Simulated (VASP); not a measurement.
# TaW7O24 (a cell with a defect): electric field gradients with PBE

TaW7O24 (a cell with a defect):

```
Ta W O
1.0
     7.57000    0.00000    0.00000
     0.00000    7.34100    0.00000
     0.00000    0.00000    7.75400
Ta W O
1 7 24
Direct
  0.03000 0.25000 0.46800
  0.47000 0.75000 0.96800
  0.53000 0.25000 0.03200
  0.97000 0.75000 0.53200
  0.02900 0.25000 0.96900
  0.47100 0.75000 0.46900
  0.52900 0.25000 0.53100
  0.97100 0.75000 0.03100
  0.00400 0.25000 0.73800
  0.49600 0.75000 0.23800
  0.50400 0.25000 0.76200
  0.99600 0.75000 0.26200
  0.00000 0.00000 0.00000
  0.50000 0.00000 0.50000
  0.50000 0.50000 0.50000
  0.00000 0.50000 0.00000
  0.00000 0.00000 0.50000
  0.50000 0.00000 0.00000
  0.50000 0.50000 0.00000
  0.00000 0.50000 0.50000
  0.01500 0.25000 0.22400
  0.48500 0.75000 0.72400
  0.51500 0.25000 0.27600
  0.98500 0.75000 0.77600
  0.26900 0.25000 0.97300
  0.23100 0.75000 0.47300
  0.76900 0.25000 0.52700
  0.73100 0.75000 0.02700
  0.27800 0.25000 0.52900
  0.22200 0.75000 0.02900
  0.77800 0.25000 0.97100
  0.72200 0.75000 0.47100
```

* Program: VASP 6.6.1
* Task: electric field gradients
* Functional: PBE
* Potentials or basis: VASP PAW PBE potentials, release 64 (Ta_pv, W_sv, O)
* Cutoff: 520 eV
* k mesh: 3 × 3 × 3
* Occupations: fermi-dirac, width 0.01 eV
* Spin: no spin polarisation
* Dipole correction: no
* Charge: -1
* Further INCAR settings: LREAL = Auto; ALGO = Fast; EDIFF = 1e-08; NBANDS = 148; NELECT = 254.0

```yaml
Largest_force: 6.271 eV/Å
Band_gap_on_the_k_mesh: 0.04 eV, direct
```

Forces in eV/Å, atoms in the order of the input:
```
Ta   1.486  0.000 -0.545
W   -1.122  0.000  0.373
W    1.124  0.000 -0.460
W   -1.132  0.000 -0.250
W    0.814  0.000 -1.082
W   -0.582  0.000 -2.093
W   -0.104  0.000  2.212
W   -0.655  0.000  1.974
O    0.999  0.000  0.605
O   -1.165  0.000 -0.954
O    1.244  0.000  1.242
O   -1.143  0.000  0.269
O   -0.060 -0.427 -0.049
O    0.025 -0.482 -0.065
O    0.025  0.482 -0.065
O   -0.060  0.427 -0.049
O   -0.410 -2.935  0.487
O   -0.021 -0.172 -0.022
O   -0.021  0.172 -0.022
O   -0.410  2.935  0.487
O    0.287  0.000  1.606
O   -0.481  0.000  4.861
O    0.534  0.000 -5.020
O   -0.465  0.000 -4.197
O    1.633  0.000  1.271
O   -0.768  0.000  1.207
O   -0.378  0.000 -0.897
O   -1.441  0.000 -1.322
O   -2.751  0.000 -1.340
O    5.791  0.000 -1.980
O   -5.959  0.000  1.956
O    5.169  0.000  1.862
```

Levels at points of the mesh, in eV from the valence-band top:
```tsv
k point	band 124	band 125	band 126	band 127	band 128	band 129	band 130	band 131
(0.00, 0.00, 0.00)	-0.38	-0.21	-0.11	0.00	0.04	0.33	1.00	1.22
```

Electric field gradients, principal values (V/Å²):
```
atom      Vxx      Vyy       Vzz
1 Ta   86.441  220.779  -307.220
 2 W   80.955  200.540  -281.495
 3 W   71.504  187.830  -259.333
 4 W  123.596  242.972  -366.569
 5 W   11.718   37.731   -49.449
 6 W  -44.671  -80.752   125.422
 7 W   15.049  150.839  -165.888
 8 W  -42.551  -46.512    89.063
 9 O    9.067   16.553   -25.620
10 O   -4.555  -40.112    44.668
11 O    5.049   44.873   -49.922
12 O   -8.341  -31.193    39.534
13 O  -15.294  -32.784    48.078
14 O  -17.748  -31.287    49.035
15 O  -17.748  -31.287    49.035
16 O  -15.294  -32.784    48.078
17 O   -5.660  -26.546    32.206
18 O  -14.962  -29.297    44.259
19 O  -14.962  -29.297    44.259
20 O   -5.660  -26.546    32.206
21 O    0.150   21.184   -21.334
22 O   -2.605  -24.885    27.491
23 O   -5.804  -19.376    25.180
24 O    6.755   33.409   -40.164
25 O  -14.626  -30.203    44.829
26 O  -13.574  -26.729    40.303
27 O   -3.545   -7.358    10.902
28 O  -22.130  -22.160    44.290
29 O  -14.572  -18.865    33.437
30 O  -16.884  -31.774    48.657
31 O   -9.883  -37.126    47.009
32 O  -20.135  -33.276    53.411
```

Wall time 13 min on 1 thread of Intel(R) Xeon(R) 6975P-C (Granite Rapids), on a shared host, peak memory 0.69 GiB.

Caveat: the cell carries a net charge on a neutralising background, which shifts energy and pressure; the cell is charged against a uniform background, so pressure and absolute levels hang on convention; spin-orbit coupling is left out, which moves the levels of the heavy elements. Expect the measured gap to be larger: semilocal functionals such as PBE lack the derivative discontinuity.
